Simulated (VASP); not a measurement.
# EuCd2P2: the band gap up a ladder of functionals

Aim: the band gap of EuCd2P2 at many levels of theory on one cell, with the cost of each. The levels: LDA, PBEsol, r2SCAN, TB-mBJ, AM05, SCAN, HSE06 and HSEsol. The start is a computed cell from the Materials Project.

Program: VASP 6.6.1. Level of theory: PBEsol, DFT+U (Eu f 6 eV), spin-polarised from a ferromagnetic start (one magnetic atom a cell); plane waves and PAW (Eu, Cd, P), in the first sound run; inputs show where later runs differ. Results are calculated unless marked as measured.

## (1) Starting point

Symmetry: P-3m1, No. 164, trigonal system. Conventional cell: a = 4.340 Å, b = 4.340 Å, c = 7.133 Å, α = 90.00°, β = 90.00°, γ = 120.00°. Nearest to Eu lie 6 P at 3.06 Å. Nearest to Cd lie 4 P at 2.64 to 2.79 Å. Nearest to P lie 4 Cd at 2.64 to 2.79 Å and 3 Eu at 3.06 Å. Farther neighbours are not listed.

As a file:

```xyz
5
Lattice="4.3397 0.0000 0.0000 -2.1699 3.7583 0.0000 0.0000 0.0000 7.1326" Properties=species:S:1:pos:R:3 pbc="T T T"
Eu    0.0000    0.0000    0.0000
Cd    2.1699    1.2528    2.5791
Cd    0.0000    2.5055    4.5535
P     2.1699    1.2528    5.3707
P     0.0000    2.5055    1.7620
```

## (2) Magnetic order: ferromagnetic

The properties of a magnet depend on its order, so a few collinear patterns are compared first on the cell as listed, beginning with all moments parallel. PBEsol restores the gradient expansion of exchange and is tuned for the cells of solids. A Hubbard U penalises fractional filling of the localised shell, which semilocal functionals favour.

INCAR reads:

```
SYSTEM = EuCd2P2
PREC = Accurate
ENCUT = 450
EDIFF = 1E-06
NELM = 150
ISMEAR = -1
SIGMA = 0.05
LREAL = .FALSE.
ALGO = Normal
GGA = PS
NBANDS = 39
ISPIN = 2
MAGMOM = 7 0 0 0 0
LDAU = .TRUE.
LDAUTYPE = 2
LDAUL = 3 -1 -1
LDAUU = 6 0 0
LDAUJ = 0 0 0
LDAUPRINT = 1
LASPH = .TRUE.
LMAXMIX = 6
AMIX = 0.2
BMIX = 1E-04
AMIX_MAG = 0.8
BMIX_MAG = 1E-04
LORBIT = 11
LWAVE = .FALSE.
LCHARG = .FALSE.
KPAR = 8
ISIF = 2
```

POSCAR reads:

```
EuCd2P2
1.0
    4.3397285508      0.0000000000      0.0000000000
   -2.1698642754      3.7583151705      0.0000000000
    0.0000000000      0.0000000000      7.1326169200
Eu Cd P
1 2 2
Direct
    0.0000000000      0.0000000000      0.0000000000
    0.6666666700      0.3333333300      0.3615911800
    0.3333333300      0.6666666700      0.6384088200
    0.6666666700      0.3333333300      0.7529723400
    0.3333333300      0.6666666700      0.2470276600
```

KPOINTS reads:

```
Automatic mesh
0
Gamma
6 6 3
0 0 0
```

Potentials, in the order of the species: Eu, Cd and P (PBE family, release 64).

On the command line:

```console
mpirun -np 8 vasp_std
```

The program printed:

```text
[banner, memory and clock lines left out]
running    8 mpi-ranks, on    1 nodes
 distrk:  each k-point on    1 cores,    8 groups
 distr:  one band on    1 cores,    1 groups

 POSCAR found type information on POSCAR EuCdP
 POSCAR found :  3 types and       5 ions
|                                                                             |
|           W    W    AA    RRRRR   N    N  II  N    N   GGGG   !!!           |
|           W    W   A  A   R    R  NN   N  II  NN   N  G    G  !!!           |
|           W    W  A    A  R    R  N N  N  II  N N  N  G       !!!           |
|           W WW W  AAAAAA  RRRRR   N  N N  II  N  N N  G  GGG   !            |
|           WW  WW  A    A  R   R   N   NN  II  N   NN  G    G                |
|           W    W  A    A  R    R  N    N  II  N    N   GGGG   !!!           |
|                                                                             |
|     For optimal performance we recommend to set                             |
|       NCORE = 2 up to number-of-cores-per-socket                            |
|     NCORE specifies how many cores store one orbital (NPAR=cpu/NCORE).      |
|     This setting can greatly improve the performance of VASP for DFT.       |
|     The default, NCORE=1 might be grossly inefficient on modern             |
|     multi-core architectures or massively parallel machines. Do your        |
|     Unfortunately you need to use the default for GW and RPA                |
|     calculations (for HF NCORE is supported but not extensively tested      |
|     yet).                                                                   |
|                                                                             |

|                                                                             |
|               ----> ADVICE to this user running VASP <----                  |
|                                                                             |
|     You enforced a specific xc type in the INCAR file but a different       |
|     [... a line on the potential file left out ...]
|     I HOPE YOU KNOW WHAT YOU ARE DOING!                                     |
|                                                                             |

 LDA part: xc-table for (Slater+PW92), standard interpolation
 POSCAR, INCAR and KPOINTS ok, starting setup
 FFT: planning ... GRIDC
 FFT: planning ... GRID_SOFT
 FFT: planning ... GRID
 WAVECAR not read
 entering main loop
       N       E                     dE             d eps       ncg     rms          rms(c)
DAV:   1     0.335548390217E+03    0.33555E+03   -0.20126E+04  3978   0.415E+03
DAV:   2     0.170406575970E+02   -0.31851E+03   -0.28538E+03  4084   0.537E+02
DAV:   3    -0.196842545662E+02   -0.36725E+02   -0.36093E+02  3748   0.120E+02
DAV:   4    -0.234628273019E+02   -0.37786E+01   -0.37605E+01  5151   0.272E+01
DAV:   5    -0.237790950661E+02   -0.31627E+00   -0.31605E+00  4639   0.790E+00    0.347E+01
DAV:   6    -0.280740398541E+02   -0.42949E+01   -0.32611E+00  4326   0.199E+01    0.193E+01
DAV:   7    -0.279828480501E+02    0.91192E-01   -0.19079E+00  4456   0.181E+01    0.133E+01
DAV:   8    -0.279520704321E+02    0.30778E-01   -0.36428E-01  4682   0.905E+00    0.102E+01
DAV:   9    -0.279502414910E+02    0.18289E-02   -0.56695E-02  4554   0.189E+00    0.577E+00
DAV:  10    -0.279525523079E+02   -0.23108E-02   -0.18208E-02  4205   0.121E+00    0.284E+00
DAV:  11    -0.279495577168E+02    0.29946E-02   -0.16639E-02  4153   0.198E+00    0.633E-01
DAV:  12    -0.279494871081E+02    0.70609E-04   -0.17189E-03  3907   0.183E-01    0.478E-01
DAV:  13    -0.279494404767E+02    0.46631E-04   -0.38026E-04  4567   0.145E-01    0.295E-01
DAV:  14    -0.279494508775E+02   -0.10401E-04   -0.87499E-05  4118   0.694E-02    0.218E-01
DAV:  15    -0.279494577213E+02   -0.68437E-05   -0.37377E-05  4172   0.437E-02    0.569E-02
DAV:  16    -0.279494573815E+02    0.33977E-06   -0.79968E-06  4144   0.350E-02
   1 F= -.27949457E+02 E0= -.27949288E+02  d E =-.338398E-03  mag=     6.9998
```

Run time: 26 s. Hardware: 8 MPI ranks of Intel Xeon 6975P-C (Granite Rapids), shared host; peak memory 2.7 GiB.

The logs omit lines about the potential files and the build; timing stands in the text.

OUTCAR, selected parts (step 2):

```text
ion  position               nearest neighbor table
   1  0.000  0.000  0.000-   4 3.06   5 3.06   5 3.06   4 3.06   4 3.06   5 3.06   2 3.60   3 3.60
                             3 3.60   2 3.60   3 3.60   2 3.60
   2  0.667  0.333  0.362-   5 2.64   5 2.64   5 2.64   4 2.79   3 3.19   3 3.19   3 3.19   1 3.60
                             1 3.60   1 3.60
   3  0.333  0.667  0.638-   4 2.64   4 2.64   4 2.64   5 2.79   2 3.19   2 3.19   2 3.19   1 3.60
                             1 3.60   1 3.60
   4  0.667  0.333  0.753-   3 2.64   3 2.64   3 2.64   2 2.79   1 3.06   1 3.06   1 3.06
   5  0.333  0.667  0.247-   2 2.64   2 2.64   2 2.64   3 2.79   1 3.06   1 3.06   1 3.06

  LATTYP: Found a hexagonal cell.
 ALAT       =     4.3397285508
 C/A-ratio  =     1.6435629179

 Subroutine GETGRP returns: Found 12 space group operations
 (whereof 12 operations were pure point group operations)

The static configuration has the point symmetry D_3d.

 Found     17 irreducible k-points:

   k-points           NKPTS =     17   k-points in BZ     NKDIM =     17   number of bands    NBANDS=     39

   dimension x,y,z NGX =    30 NGY =   30 NGZ =   50
   dimension x,y,z NGXF=    60 NGYF=   60 NGZF=  100

   ENCUT  =  450.0 eV  33.07 Ry    5.75 a.u.   7.51  7.51 12.34*2*pi/ulx,y,z

   NELECT =      51.0000    total number of electrons

 k-points in reciprocal lattice and weights: Automatic mesh
   0.00000000  0.00000000  0.00000000       0.009
   0.16666667  0.00000000  0.00000000       0.056
   0.33333333 -0.00000000  0.00000000       0.056
   0.50000000 -0.00000000  0.00000000       0.028
   0.16666667  0.16666667  0.00000000       0.056
   0.33333333  0.16666667  0.00000000       0.111
   0.33333333  0.33333333  0.00000000       0.019
   0.00000000  0.00000000  0.33333333       0.019
   0.16666667  0.00000000  0.33333333       0.056
[...]
-0.16666667  0.50000000  0.33333333       0.111
   0.33333333  0.33333333  0.33333333       0.037

atom =   1  type =  1  l = 3

 onsite density matrix

spin component  1

  0.9711 -0.0000 -0.0000 -0.0013  0.0000  0.0000  0.0000
 -0.0000  0.9729  0.0000  0.0000  0.0026 -0.0000 -0.0000
 -0.0000  0.0000  0.9732 -0.0000 -0.0000  0.0026 -0.0000
 -0.0013  0.0000 -0.0000  0.9761 -0.0000 -0.0000  0.0000
  0.0000  0.0026 -0.0000 -0.0000  0.9732  0.0000 -0.0000
  0.0000 -0.0000  0.0026 -0.0000  0.0000  0.9729 -0.0000
  0.0000 -0.0000 -0.0000  0.0000 -0.0000 -0.0000  0.9761

spin component  2

  0.0013  0.0000 -0.0000  0.0010  0.0000 -0.0000  0.0000
  0.0000  0.0022 -0.0000 -0.0000 -0.0003  0.0000  0.0000
 -0.0000 -0.0000  0.0010 -0.0000  0.0000 -0.0003 -0.0000
  0.0010 -0.0000 -0.0000  0.0010 -0.0000 -0.0000 -0.0000
  0.0000 -0.0003  0.0000 -0.0000  0.0010 -0.0000 -0.0000
 -0.0000  0.0000 -0.0003 -0.0000 -0.0000  0.0022 -0.0000
  0.0000  0.0000 -0.0000 -0.0000 -0.0000 -0.0000  0.0007

 occupancies and eigenvectors

  o =  0.0001  v =  0.0000  0.0000  0.0000  0.0000  0.0000  0.0000  0.0000 -0.6589  0.0000 -0.0000  0.7523  0.0000  0.0000  0.0000      0.0000  0.0000  0.0000  0.0000  0.0000  0.0000  0.0000  0.0000  0.0000  0.0000  0.0000  0.0000  0.0000  0.0000
  o =  0.0007  v =  0.0000  0.0000  0.0000  0.0000  0.0000  0.0000  0.0000  0.0000  0.0000  0.0000 -0.0000  0.0000  0.0000  1.0000      0.0000  0.0000  0.0000  0.0000  0.0000  0.0000  0.0000  0.0000  0.0000  0.0000  0.0000  0.0000  0.0000  0.0000
  o =  0.0009  v =  0.0000  0.0000  0.0000  0.0000  0.0000  0.0000  0.0000 -0.0000  0.0002 -0.9781 -0.0000  0.0010 -0.2081 -0.0000      0.0000  0.0000  0.0000  0.0000  0.0000  0.0000  0.0000  0.0000  0.0000  0.0000  0.0000  0.0000  0.0000  0.0000
  o =  0.0009  v =  0.0000  0.0000  0.0000  0.0000  0.0000  0.0000  0.0000  0.0000  0.2081  0.0010  0.0000  0.9781  0.0002 -0.0000      0.0000  0.0000  0.0000  0.0000  0.0000  0.0000  0.0000  0.0000  0.0000  0.0000  0.0000  0.0000  0.0000  0.0000
  o =  0.0022  v =  0.0000  0.0000  0.0000  0.0000  0.0000  0.0000  0.0000 -0.7523 -0.0000  0.0000 -0.6589  0.0000 -0.0000  0.0000      0.0000  0.0000  0.0000  0.0000  0.0000  0.0000  0.0000  0.0000  0.0000  0.0000  0.0000  0.0000  0.0000  0.0000
  o =  0.0023  v =  0.0000  0.0000  0.0000  0.0000  0.0000  0.0000  0.0000 -0.0000 -0.0148 -0.2081 -0.0000  0.0031  0.9780 -0.0000      0.0000  0.0000  0.0000  0.0000  0.0000  0.0000  0.0000  0.0000  0.0000  0.0000  0.0000  0.0000  0.0000  0.0000
  o =  0.0023  v =  0.0000  0.0000  0.0000  0.0000  0.0000  0.0000  0.0000 -0.0000  0.9780 -0.0031 -0.0000 -0.2081  0.0148  0.0000      0.0000  0.0000  0.0000  0.0000  0.0000  0.0000  0.0000  0.0000  0.0000  0.0000  0.0000  0.0000  0.0000  0.0000
  o =  0.9704  v = -0.0000  0.0000 -0.6876  0.0000 -0.0000  0.7261 -0.0000  0.0000  0.0000  0.0000  0.0000  0.0000  0.0000  0.0000      0.0000  0.0000  0.0000  0.0000  0.0000  0.0000  0.0000  0.0000  0.0000  0.0000  0.0000  0.0000  0.0000  0.0000
  o =  0.9704  v = -0.0000  0.7261  0.0000 -0.0000 -0.6876 -0.0000 -0.0000  0.0000  0.0000  0.0000  0.0000  0.0000  0.0000  0.0000      0.0000  0.0000  0.0000  0.0000  0.0000  0.0000  0.0000  0.0000  0.0000  0.0000  0.0000  0.0000  0.0000  0.0000
  o =  0.9707  v =  0.9703  0.0000 -0.0000  0.2417 -0.0000  0.0000 -0.0000  0.0000  0.0000  0.0000  0.0000  0.0000  0.0000  0.0000      0.0000  0.0000  0.0000  0.0000  0.0000  0.0000  0.0000  0.0000  0.0000  0.0000  0.0000  0.0000  0.0000  0.0000
  o =  0.9757  v = -0.0000  0.0000  0.7261  0.0000  0.0000  0.6876  0.0000  0.0000  0.0000  0.0000  0.0000  0.0000  0.0000  0.0000      0.0000  0.0000  0.0000  0.0000  0.0000  0.0000  0.0000  0.0000  0.0000  0.0000  0.0000  0.0000  0.0000  0.0000
  o =  0.9757  v = -0.0000 -0.6876  0.0000  0.0000 -0.7261  0.0000 -0.0000  0.0000  0.0000  0.0000  0.0000  0.0000  0.0000  0.0000      0.0000  0.0000  0.0000  0.0000  0.0000  0.0000  0.0000  0.0000  0.0000  0.0000  0.0000  0.0000  0.0000  0.0000
  o =  0.9761  v =  0.0000 -0.0000 -0.0000 -0.0000 -0.0000 -0.0000  1.0000  0.0000  0.0000  0.0000  0.0000  0.0000  0.0000  0.0000      0.0000  0.0000  0.0000  0.0000  0.0000  0.0000  0.0000  0.0000  0.0000  0.0000  0.0000  0.0000  0.0000  0.0000
  o =  0.9764  v =  0.2417 -0.0000  0.0000 -0.9703 -0.0000  0.0000 -0.0000  0.0000  0.0000  0.0000  0.0000  0.0000  0.0000  0.0000      0.0000  0.0000  0.0000  0.0000  0.0000  0.0000  0.0000  0.0000  0.0000  0.0000  0.0000  0.0000  0.0000  0.0000

 average (electrostatic) potential at core
       1 -37.0823       2 -38.3433       3 -38.3433       4 -84.6052       5 -84.6052

 E-fermi :   3.7770

 spin component 1
 k-point     1 :       0.0000    0.0000    0.0000
  band No.  band energies     occupation
    ...
     25       2.4878      1.00000
     26       2.5441      1.00000
     27       3.5905      0.97657
     28       3.5905      0.97657
     29       3.6096      0.96608
     30       3.9127      0.06224
     31       4.2460      0.00008
     32       5.3587      0.00000
     33       5.6994      0.00000
     34       5.6994      0.00000
    ...

 k-point     2 :       0.1667    0.0000    0.0000
  band No.  band energies     occupation
    ...
     25       2.4922      1.00000
     26       2.5610      1.00000
     27       2.6706      1.00000
     28       3.0972      1.00000
     29       3.1722      0.99999
     30       4.6993      0.00000
     31       4.9546      0.00000
     32       5.8449      0.00000
     33       6.5465      0.00000
     34       6.5982      0.00000
    ...

 k-point     3 :       0.3333   -0.0000    0.0000
  band No.  band energies     occupation
    ...
     25       2.4967      1.00000
     26       2.5164      1.00000
     27       2.5387      1.00000
     28       2.6567      1.00000
     29       2.6979      1.00000
     30       4.4256      0.00000
     31       5.5625      0.00000
     32       6.7580      0.00000
     33       7.1729      0.00000
     34       7.2449      0.00000
    ...

 k-point     4 :       0.5000   -0.0000    0.0000
  band No.  band energies     occupation
    ...
     25       2.4860      1.00000
     26       2.5004      1.00000
     27       2.5090      1.00000
     28       2.5739      1.00000
     29       2.6546      1.00000
     30       4.1830      0.00030
     31       6.0178      0.00000
     32       6.1039      0.00000
     33       8.0914      0.00000
     34       8.1237      0.00000
    ...

 k-point     5 :       0.1667    0.1667    0.0000
  band No.  band energies     occupation
    ...
     25       2.5035      1.00000
     26       2.5381      1.00000
     27       2.5647      1.00000
     28       2.5793      1.00000
     29       2.9396      1.00000
     30       5.0006      0.00000
     31       5.7426      0.00000
     32       5.9653      0.00000
     33       6.9280      0.00000
     34       6.9351      0.00000
    ...

 k-point     6 :       0.3333    0.1667    0.0000
  band No.  band energies     occupation
    ...
     25       2.4925      1.00000
     26       2.5048      1.00000
     27       2.5191      1.00000
     28       2.5428      1.00000
     29       2.6042      1.00000
     30       5.3228      0.00000
     31       5.7586      0.00000
     32       6.3815      0.00000
     33       6.9904      0.00000
     34       7.6569      0.00000
    ...

  Total       -1.3946032     -1.3946032     -1.2792941      0.0000000      0.0000000      0.0000000
  in kB      -19.2068687    -19.2068687    -17.6188004      0.0000000      0.0000000      0.0000000
  external PRESSURE =     -18.6775126 kB  Pullay stress =       0.0000000 kB

  energy-cutoff  :      450.00
  volume of cell :      116.33
      direct lattice vectors                 reciprocal lattice vectors
     4.339728551  0.000000000  0.000000000     0.230429159  0.133038337  0.000000000
    -2.169864275  3.758315170  0.000000000     0.000000000  0.266076674  0.000000000
     0.000000000  0.000000000  7.132616920     0.000000000  0.000000000  0.140200997

 POSITION                                       TOTAL-FORCE (eV/Angst)
 -----------------------------------------------------------------------------------
      0.00000      0.00000      0.00000         0.000000      0.000000      0.000000
      2.16986      1.25277      2.57909        -0.000000      0.000000      0.044152
     -0.00000      2.50554      4.55353         0.000000      0.000000     -0.044152
      2.16986      1.25277      5.37066        -0.000000      0.000000     -0.074951
     -0.00000      2.50554      1.76195         0.000000     -0.000000      0.074951
 -----------------------------------------------------------------------------------
    total drift:                               -0.000000      0.000000     -0.000000

  FREE ENERGIE OF THE ION-ELECTRON SYSTEM (eV)
  ---------------------------------------------------
  free  energy   TOTEN  =       -27.9494573815 eV

  energy  without entropy=      -27.9491189832  energy(sigma->0) =      -27.94928818

 total charge
# of ion       s       p       d       f       tot
--------------------------------------------------
    1        2.026   5.741   0.279   6.817  14.862
    2        0.465   0.351   9.515   0.000  10.331
    3        0.465   0.351   9.515   0.000  10.331
    4        1.029   1.455   0.000   0.000   2.483
    5        1.029   1.455   0.000   0.000   2.483
--------------------------------------------------
tot          5.013   9.352  19.308   6.817  40.490

 magnetization (x)
# of ion       s       p       d       f       tot
--------------------------------------------------
    1       -0.012  -0.103   0.050   6.799   6.734
    2       -0.002  -0.002  -0.001   0.000  -0.004
    3       -0.002  -0.002  -0.001   0.000  -0.004
    4       -0.004  -0.018   0.000   0.000  -0.023
    5       -0.004  -0.018   0.000   0.000  -0.023
--------------------------------------------------
tot         -0.025  -0.143   0.049   6.799   6.680

[... 6 further parts left out ...]
```

The gap is read on the k-mesh alone, so it is an upper bound where the band edges lie off the mesh. The PAW data sets were made with PBE, which is usual practice but a small mismatch for other functionals.

A gap read on the k-mesh alone can miss the band edges.

Numbers from this step:

| Property | Result |
| --- | --- |
| SCF cycles | 16 |
| electrons | 51 |
| bands | 39 |
| irreducible k-points | 17 |
| symmetry operations | 12 |
| free energy (TOTEN) | -27.95 eV |
| energy at zero smearing | -27.95 eV |
| Fermi energy | 3.777 eV |
| pressure | -1.868 GPa |
| moment of the cell, from the last line of the log | 7.000 μB |
| metallic | no |
| valence top at k | 0, 0, 0 |
| conduction bottom at k | 0, 0, 0 |
| least direct gap at k | 0, 0, 0 |
| gap on the k-mesh | 0.3031 eV |
| least direct gap on the k-mesh | 0.3031 eV |

Spin moment in the PAW sphere by atom:

| atom | spin moment in the PAW sphere (μB) |
| --- | --- |
| Eu1 | 6.73 |
| Cd2 | 0.00 |
| Cd3 | 0.00 |
| P4 | -0.02 |
| P5 | -0.02 |

Force by atom:

```
atom  x (eV/Å)  y (eV/Å)  z (eV/Å)    size
 Eu1    0.0000    0.0000    0.0000  0.0000
 Cd2    0.0000    0.0000    0.0442  0.0442
 Cd3    0.0000    0.0000   -0.0442  0.0442
  P4    0.0000    0.0000   -0.0750  0.0750
  P5    0.0000    0.0000    0.0750  0.0750
```

The run ends ferromagnetic with a largest moment of 6.73 μB, and the mesh shows a gap of 0.30 eV.

(Continued in part 2 of 9.)

[Lines on the potential files, build, host, timing and source positions are cut from VASP's logs without a mark.]

[Logs are printed without paths, hosts, clocks, repeated set-up lines and the standing remarks that a program may print on its own settings, such as how far it seeks lower states.]

[Hosts, paths, dates, database ids (printed as entryN), source tags and the programs' standing remarks are cut or masked in the printed files.]

[A measured line is paired with the nearest computed mode of its activity, which favours agreement.]

[In band tables of VASP the shares of atoms and orbitals are scaled to a sum of 1 inside the atoms' spheres.]
